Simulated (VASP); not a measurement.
# BaTaO3 (P4/mmm) in VASP: a series of runs

Runs on BaTaO3. Level: PBEsol+D3(BJ). Tasks: single point.

Everything below comes from runs of VASP 6.6.1. Logs are shortened: lines on timing, memory, paths and dates and some standing lists are left out, and cuts for length are marked.

## Step 1: The cell of the first run

Symmetry: P4/mmm, No. 123, tetragonal system. Conventional cell: a = 4.131 Å, b = 4.131 Å, c = 4.158 Å, α = 90.00°, β = 90.00°, γ = 90.00°. Ba (site symmetry 4/mmm) has 12 O at 2.92 to 2.93 Å and 8 Ta at 3.59 Å within 3.8 Å. Ta (site symmetry 4/mmm) has 6 O at 2.07 to 2.08 Å within 2.7 Å. Within 2.7 Å of O (site symmetry mmm) lie 2 Ta at 2.07 Å. Within 2.8 Å of O (site symmetry 4/mmm) lie 2 Ta at 2.08 Å.

## Step 2: Single point, PBEsol+D3(BJ)

Contents of INCAR:

```
SYSTEM = BaTaO3
ALGO = Normal ; EDIFF = 1E-6
ENCUT = 600 ; GGA = PS
GGA_COMPAT = .FALSE. ; ISIF = 2
ISMEAR = -1 ; IVDW = 12
LASPH = .TRUE. ; LCHARG = .FALSE.
LREAL = .FALSE. ; LWAVE = .FALSE.
NBANDS = 28 ; NELM = 120
PREC = Accurate ; SIGMA = 0.2
```

Contents of KPOINTS:

```
k-points
0
G
  6 6 6
  0 0 0
```

Contents of POSCAR:

```
BaTaO3
1.0
    4.1308460000      0.0000000000      0.0000000000
    0.0000000000      4.1308460000      0.0000000000
    0.0000000000      0.0000000000      4.1583849733
Ba Ta O
1 1 3
Direct
    0.0000000000      0.0000000000      0.0000000000
    0.5000000000      0.5000000000      0.5000000000
    0.0000000000      0.5000000000      0.5000000000
    0.5000000000      0.0000000000      0.5000000000
    0.5000000000      0.5000000000      0.0000000000
```

Potentials or basis: VASP PAW PBE potentials, release 64 (Ba_sv, Ta_pv, O).

Command:

```sh
$ cat potpaw_PBE.64/Ba_sv/POTCAR potpaw_PBE.64/Ta_pv/POTCAR potpaw_PBE.64/O/POTCAR > POTCAR
$ mpirun -np 1 vasp_std > vasp.out
```

OUTCAR:

```text
SYSTEM = BaTaO3
   EDIFF = 1E-6
   ENCUT = 600
   GGA = PS
   ISIF = 2
   ISMEAR = -1
   IVDW = 12
   LASPH = .TRUE.
   LREAL = .FALSE.
   NELM = 120
   PREC = Accurate
 IVDW          = 12

 ion  position               nearest neighbor table
   1  0.000  0.000  0.000-   5 2.92   5 2.92   5 2.92   5 2.92   4 2.93   3 2.93   4 2.93   3 2.93
                             4 2.93   3 2.93   4 2.93   3 2.93   2 3.59   2 3.59   2 3.59   2 3.59
   2  0.500  0.500  0.500-   3 2.07   4 2.07   4 2.07   3 2.07   5 2.08   5 2.08   1 3.59   1 3.59
                             1 3.59   1 3.59   1 3.59   1 3.59   1 3.59   1 3.59
   3  0.000  0.500  0.500-   2 2.07   2 2.07   1 2.93   1 2.93   1 2.93   1 2.93
   4  0.500  0.000  0.500-   2 2.07   2 2.07   1 2.93   1 2.93   1 2.93   1 2.93
   5  0.500  0.500  0.000-   2 2.08   2 2.08   1 2.92   1 2.92   1 2.92   1 2.92

  LATTYP: Found a simple tetragonal cell.
 ALAT       =     4.1308460000
 C/A-ratio  =     1.0066666667

  Lattice vectors:

 A1 = (   4.1308460000,   0.0000000000,   0.0000000000)
 A2 = (   0.0000000000,   4.1308460000,   0.0000000000)
 A3 = (   0.0000000000,   0.0000000000,   4.1583849733)

Analysis of symmetry for initial positions (statically):
=====================================================================
 Subroutine PRICEL returns:
 Original cell was already a primitive cell.

 Routine SETGRP: Setting up the symmetry group for a
 simple tetragonal supercell.

 Subroutine GETGRP returns: Found 16 space group operations
 (whereof 16 operations were pure point group operations)
 out of a pool of 16 trial point group operations.

The static configuration has the point symmetry D_4h.

Analysis of symmetry for dynamics (positions and initial velocities):
=====================================================================
 Subroutine PRICEL returns:
 Original cell was already a primitive cell.

 Routine SETGRP: Setting up the symmetry group for a
 simple tetragonal supercell.

 Subroutine GETGRP returns: Found 16 space group operations
 (whereof 16 operations were pure point group operations)
 out of a pool of 16 trial point group operations.

The dynamic configuration has the point symmetry D_4h.

 Subroutine INISYM returns: Found 16 space group operations
 (whereof 16 operations are pure point group operations),
 and found     1 'primitive' translations

----------------------------------------------------------------------------------------

                                     Primitive cell

  volume of cell :      70.9582

  direct lattice vectors                    reciprocal lattice vectors
     4.130846000  0.000000000  0.000000000     0.242081162  0.000000000  0.000000000
     0.000000000  4.130846000  0.000000000     0.000000000  0.242081162  0.000000000
     0.000000000  0.000000000  4.158384973     0.000000000  0.000000000  0.240477976

  length of vectors
     4.130846000  4.130846000  4.158384973     0.242081162  0.242081162  0.240477976

  position of ions in fractional coordinates (direct lattice)
     0.000000000  0.000000000  0.000000000
     0.500000000  0.500000000  0.500000000
     0.000000000  0.500000000  0.500000000
     0.500000000  0.000000000  0.500000000
     0.500000000  0.500000000  0.000000000

  ion indices of the primitive-cell ions
   primitive index   ion index
                 1           1
                 2           2
                 3           3
                 4           4
                 5           5

----------------------------------------------------------------------------------------

 KPOINTS: k-points

Automatic generation of k-mesh.
 Grid dimensions read from file:
 generate k-points for:    6    6    6

 Generating k-lattice:

  Cartesian coordinates                     Fractional coordinates (reciprocal lattice)
     0.040346860  0.000000000  0.000000000     0.166666667  0.000000000  0.000000000
     0.000000000  0.040346860  0.000000000     0.000000000  0.166666667  0.000000000
     0.000000000  0.000000000  0.040079663     0.000000000  0.000000000  0.166666667

  Length of vectors
     0.040346860  0.040346860  0.040079663

  Shift w.r.t. Gamma in fractional coordinates (k-lattice)
     0.000000000  0.000000000  0.000000000

 Subroutine IBZKPT returns following result:
 ===========================================

 Found     40 irreducible k-points:

 Following reciprocal coordinates:
            Coordinates               Weight
  0.000000  0.000000  0.000000      1.000000
  0.166667  0.000000  0.000000      4.000000
  0.333333  0.000000  0.000000      4.000000
  0.500000  0.000000  0.000000      2.000000
  0.166667  0.166667  0.000000      4.000000
  0.333333  0.166667  0.000000      8.000000
[... 16 lines left out ...]
  0.333333  0.000000  0.333333      8.000000
  0.500000  0.000000  0.333333      4.000000
 [... further k-points ...]
   k-points           NKPTS =     40   k-points in BZ     NKDIM =     40   number of bands    NBANDS=     28
   number of dos      NEDOS =    301   number of ions     NIONS =      5
   total plane-waves  NPLWV =  46656
   dimension x,y,z NGX =    36 NGY =   36 NGZ =   36
   dimension x,y,z NGXF=    72 NGYF=   72 NGZF=   72
   ions per type =               1   1   3
   NGX,Y,Z   is equivalent  to a cutoff of  14.49, 14.49, 14.39 a.u.
   NGXF,Y,Z  is equivalent  to a cutoff of  28.98, 28.98, 28.78 a.u.
 SYSTEM =  BaTaO3
   PREC   = accura    normal or accurate (medium, high low for compatibility)
   ISTART =      0    job   : 0-new  1-cont  2-samecut
   ICHARG =      2    charge: 1-file 2-atom 10-const
   ISPIN  =      1    spin polarized calculation?
   LNONCOLLINEAR =      F non collinear calculations
   LSORBIT =      F    spin-orbit coupling
   LASPH  =      T    aspherical Exc in radial PAW
   ENCUT  =  600.0 eV  44.10 Ry    6.64 a.u.   8.25  8.25  8.31*2*pi/ulx,y,z
   NELM   =    120;   NELMIN=  2; NELMDL= -5     # of ELM steps
   EDIFF  = 0.1E-05   stopping-criterion for ELM
   LREAL  =      F    real-space projection
   EDIFFG = 0.1E-04   stopping-criterion for IOM
   NSW    =      0    number of steps for IOM
   IBRION =     -1    ionic relax: 0-MD 1-quasi-New 2-CG
   NFREE  =      0    steps in history (QN), initial steepest desc. (CG)
   ISIF   =      2    stress and relaxation
   ISYM   =      2    0-nonsym 1-usesym 2-fastsym
   POTIM  = 0.5000    time-step for ionic-motion
   TEBEG  =    0.0;   TEEND  =   0.0 temperature during run
   PSTRESS=    0.0 pullay stress
   NELECT =      39.0000    total number of electrons
   NUPDOWN=      -1.0000    fix difference up-down
   EMIN   =  10.00;   EMAX   =-10.00  energy-range for DOS
   EFERMI =   0.00;   METHOD = LEGACY
   ISMEAR =    -1;   SIGMA  =   0.20  broadening in eV -4-tet -1-fermi 0-gaus
   EFERMI_NEDOS =   21; number of points for ismear=-14 and -15
   IALGO  =     38    algorithm
   IMIX   =      4    mixing-type and parameters
     AMIX     =   0.40;   BMIX     =  1.00
     AMIX_MAG =   1.60;   BMIX_MAG =  1.00
  volume/ion in A,a.u.               =      14.19        95.77
  Fermi-wavevector in a.u.,A,eV,Ry     =   1.341000  2.534123 24.467101  1.798281
  Thomas-Fermi vector in A             =   2.469268
   LORBIT       =      0    0 simple, 1 ext, 2 COOP (PROOUT), +10 PAW based schemes
   GGA     = PS    functional components
   LHFCALC =     F    Hartree Fock is set to
   AEXX    =    0.0000 exact exchange contribution
   IVDW    =    12    specifies the selected vdW correction
   LEPSILON=     F    determine dielectric tensor
   LRPA    =     F    only Hartree local field effects (RPA)
 non-spin polarized calculation
  energy-cutoff  :      600.00
  volume of cell :       70.96
 maximum number of plane-waves:      2400
 NGX is ok and might be reduce to    36
   NGX = 17   NGY = 17   NGZ = 17

 number of electron      38.9999989 magnetization

 Free energy of the ion-electron system (eV)
  ---------------------------------------------------
  ext. energy  EPLUGINS =         0.00000000
  ---------------------------------------------------
  free energy    TOTEN  =       -45.08048270 eV

  energy without entropy =      -44.91810159  energy(sigma->0) =      -44.99929215

 E-fermi :   5.9808     XC(G=0): -11.3057

 val. band max:        5.9775870650   @ k =   0.1667   0.1667   0.1667
 cond. band min:       6.0152125619   @ k =   0.1667   0.1667   0.1667
 fundamental gap:      0.0376254969
 Fermi energy:         5.9808021437

 k-point     1 :       0.0000    0.0000    0.0000
  band No.  band energies     occupation
      1     -30.4519      2.00000
      2     -30.4519      2.00000
      3     -30.4442      2.00000
      4     -22.6139      2.00000
      5     -14.5841      2.00000
      6     -14.0058      2.00000
[... 20 lines left out ...]
     27       9.2488      0.00000
     28      11.0575      0.00000

 k-point     2 :       0.1667    0.0000    0.0000
  band No.  band energies     occupation
      1     -30.4696      2.00000
      2     -30.4513      2.00000
      3     -30.4436      2.00000
      4     -22.5936      2.00000
      5     -14.5644      2.00000
      6     -13.9680      2.00000
[... 20 lines left out ...]
     27      10.1441      0.00000
     28      10.7594      0.00000

 k-point     3 :       0.3333    0.0000    0.0000
  band No.  band energies     occupation
      1     -30.5045      2.00000
      2     -30.4500      2.00000
      3     -30.4423      2.00000
      4     -22.5527      2.00000
      5     -14.6255      2.00000
      6     -13.9526      2.00000
[... 20 lines left out ...]
     27      10.1935      0.00000
     28      11.2297      0.00000

 k-point     4 :       0.5000    0.0000    0.0000
  band No.  band energies     occupation
      1     -30.5219      2.00000
      2     -30.4493      2.00000
      3     -30.4416      2.00000
      4     -22.5320      2.00000
      5     -14.6781      2.00000
      6     -13.9460      2.00000
[... 578 lines left out ...]
     27      10.4879      0.00000
     28      11.3239      0.00000

 k-point    23 :       0.3333    0.0000    0.3333
  band No.  band energies     occupation
      1     -30.5020      2.00000
      2     -30.4898      2.00000
      3     -30.4483      2.00000
      4     -22.5136      2.00000
      5     -14.3850      2.00000
      6     -13.6575      2.00000
[... 20 lines left out ...]
     27      10.9182      0.00000
     28      11.6502      0.00000

 k-point    24 :       0.5000    0.0000    0.3333
  band No.  band energies     occupation
      1     -30.5191      2.00000
      2     -30.4889      2.00000
      3     -30.4476      2.00000
      4     -22.4995      2.00000
      5     -14.3441      2.00000
      6     -13.6513      2.00000
[... 20 lines left out ...]
     27      11.3053      0.00000
     28      11.5856      0.00000

 [... further k-points ...]

------------------------ aborting loop because EDIFF is reached ----------------------------------------

 Edisp (eV)   -1.30348

 E8    (eV) :    -0.9236

  FORCE on cell =-STRESS in cart. coord.  units (eV):
  Direction    XX          YY          ZZ          XY          YZ          ZX
  --------------------------------------------------------------------------------------
  -------------------------------------------------------------------------------------
  Total      -4.35601    -4.35601    -5.03222     0.00000    -0.00000     0.00000
  in kB     -98.35497   -98.35497  -113.62338     0.00000    -0.00000     0.00000
  external pressure =     -103.44 kB  Pullay stress =        0.00 kB

 VOLUME and BASIS-vectors are now :
 -----------------------------------------------------------------------------
  energy-cutoff  :      600.00
  volume of cell :       70.96
      direct lattice vectors                 reciprocal lattice vectors
     4.130846000  0.000000000  0.000000000     0.242081162  0.000000000  0.000000000
     0.000000000  4.130846000  0.000000000     0.000000000  0.242081162  0.000000000
     0.000000000  0.000000000  4.158384973     0.000000000  0.000000000  0.240477976

 POSITION                                       TOTAL-FORCE (eV/Angst)
 -----------------------------------------------------------------------------------
      0.00000      0.00000      0.00000         0.000000      0.000000      0.000000
      2.06542      2.06542      2.07919         0.000000      0.000000      0.000000
      0.00000      2.06542      2.07919         0.000000      0.000000      0.000000
      2.06542      0.00000      2.07919         0.000000      0.000000      0.000000
      2.06542      2.06542      0.00000         0.000000      0.000000      0.000000
 -----------------------------------------------------------------------------------
    total drift:                                0.000000      0.000000      0.000000

  FREE ENERGIE OF THE ION-ELECTRON SYSTEM (eV)
  ---------------------------------------------------
  free  energy   TOTEN  =       -46.3839627080 eV

  energy  without entropy=      -46.2215815931  energy(sigma->0) =      -46.30277215
```

Wall time 62 s (1 thread of Intel Xeon Platinum 8259CL at 2.50GHz (Skylake/Cascade Lake), shared host); peak memory 0.27 GiB.

Results:

| Quantity | Value |
| --- | --- |
| Free energy | -46.3840 eV |
| Pressure | -10.3 GPa |
| Band gap on the k mesh | zero (an odd number of electrons rules out a gap without spin polarisation) |
| Dispersion energy per atom | -0.261 eV |

Stress tensor (GPa, compression positive):
```
 -9.84   0.00   0.00
  0.00  -9.84   0.00
  0.00   0.00 -11.36
```

Levels at points of the mesh, in eV from the Fermi level:
| k point | band 15 | band 16 | band 17 | band 18 | band 19 | band 20 | band 21 | band 22 | band 23 | band 24 |
| --- | --- | --- | --- | --- | --- | --- | --- | --- | --- | --- |
| (0.00, 0.00, 0.00) | -4.79 | -4.79 | -4.08 | -4.07 | -4.07 | -1.17 | -1.17 | -1.14 | 1.07 | 1.13 |
| (0.50, 0.00, 0.00) | -5.71 | -5.66 | -5.51 | -4.49 | -4.49 | -0.80 | 1.52 | 1.53 | 2.97 | 3.18 |
| (0.50, 0.50, 0.00) | -6.45 | -5.19 | -4.67 | -4.67 | -3.86 | 1.53 | 1.53 | 2.46 | 2.77 | 4.19 |
| (0.00, 0.00, 0.50) | -5.63 | -5.63 | -5.51 | -4.48 | -4.48 | -0.79 | 1.45 | 1.45 | 2.89 | 3.24 |
| (0.50, 0.00, 0.50) | -6.37 | -5.19 | -4.72 | -4.72 | -3.87 | 1.46 | 1.53 | 2.40 | 2.84 | 4.13 |
| (0.50, 0.50, 0.50) | -6.40 | -6.40 | -3.79 | -3.79 | -3.79 | 2.44 | 2.44 | 2.47 | 2.81 | 2.81 |

Caveat: the cell stands under tension; the PAW data sets were made with another functional, which shifts forces and pressure a little; spin-orbit coupling is left out, which moves the levels of the heavy elements; an odd number of electrons without spin polarisation forces a metal; a magnetic or distorted state may lie lower.

## Step 3: Single point, PBEsol+D3(BJ)

This run uses another cell than the first one, of 14.24 Å³/atom.

Contents of INCAR:

```
SYSTEM = BaTaO3
PREC = Accurate
ENCUT = 600
EDIFF = 1E-6
ISMEAR = -1
SIGMA = 0.2
LREAL = .False.
LASPH = .True.
NELM = 120
ALGO = Normal
ISIF = 2
LWAVE = .False.
LCHARG = .True.
GGA = PS
IVDW = 12
LELF = .True.
LVHAR = .True.
NBANDS = 28
GGA_COMPAT = .False.
```

Contents of KPOINTS:

```
Automatic mesh
0
Gamma
  6 6 6
  0 0 0
```

Edit POSCAR of step 2 so:

```diff
@@ -4,3 +4,3 @@
     0.0000000000      4.1308460000      0.0000000000
-    0.0000000000      0.0000000000      4.1583849733
+    0.0000000000      0.0000000000      4.1721544600
 Ba Ta O
```

Potentials or basis: VASP PAW PBE potentials, release 64 (Ba_sv, Ta_pv, O).

Command:

```sh
$ cat potpaw_PBE.64/Ba_sv/POTCAR potpaw_PBE.64/Ta_pv/POTCAR potpaw_PBE.64/O/POTCAR > POTCAR
$ mpirun -np 1 vasp_std > vasp.out
```

Wall time 69 s (1 thread of Intel Xeon Platinum 8259CL at 2.50GHz (Skylake/Cascade Lake), shared host); peak memory 0.27 GiB.

It converged, with:

* Free energy: -46.3670 eV
* Pressure: -10.8 GPa
* Band gap on the k mesh: zero (an odd number of electrons rules out a gap without spin polarisation)
* Dispersion energy per atom: -0.260 eV

Stress tensor (GPa, compression positive):
```
-10.09   0.00   0.00
  0.00 -10.09   0.00
  0.00   0.00 -12.33
```

Levels at points of the mesh, in eV from the Fermi level:
| k point | band 15 | band 16 | band 17 | band 18 | band 19 | band 20 | band 21 | band 22 | band 23 | band 24 |
| --- | --- | --- | --- | --- | --- | --- | --- | --- | --- | --- |
| (0.00, 0.00, 0.00) | -4.77 | -4.77 | -4.08 | -4.06 | -4.06 | -1.17 | -1.17 | -1.13 | 1.07 | 1.15 |
| (0.50, 0.00, 0.00) | -5.70 | -5.64 | -5.49 | -4.48 | -4.48 | -0.80 | 1.53 | 1.53 | 2.98 | 3.14 |
| (0.50, 0.50, 0.00) | -6.44 | -5.19 | -4.64 | -4.64 | -3.84 | 1.53 | 1.53 | 2.48 | 2.73 | 4.20 |
| (0.00, 0.00, 0.50) | -5.59 | -5.59 | -5.49 | -4.47 | -4.47 | -0.79 | 1.41 | 1.41 | 2.86 | 3.22 |
| (0.50, 0.00, 0.50) | -6.33 | -5.18 | -4.72 | -4.72 | -3.86 | 1.42 | 1.54 | 2.38 | 2.84 | 4.11 |
| (0.50, 0.50, 0.50) | -6.38 | -6.38 | -3.78 | -3.78 | -3.77 | 2.43 | 2.43 | 2.48 | 2.79 | 2.79 |

Caveat: the cell stands under tension; the PAW data sets were made with another functional, which shifts forces and pressure a little; spin-orbit coupling is left out, which moves the levels of the heavy elements; an odd number of electrons without spin polarisation forces a metal; a magnetic or distorted state may lie lower.

The gap in the log of VASP goes by the Fermi energy; the results here count the filled bands.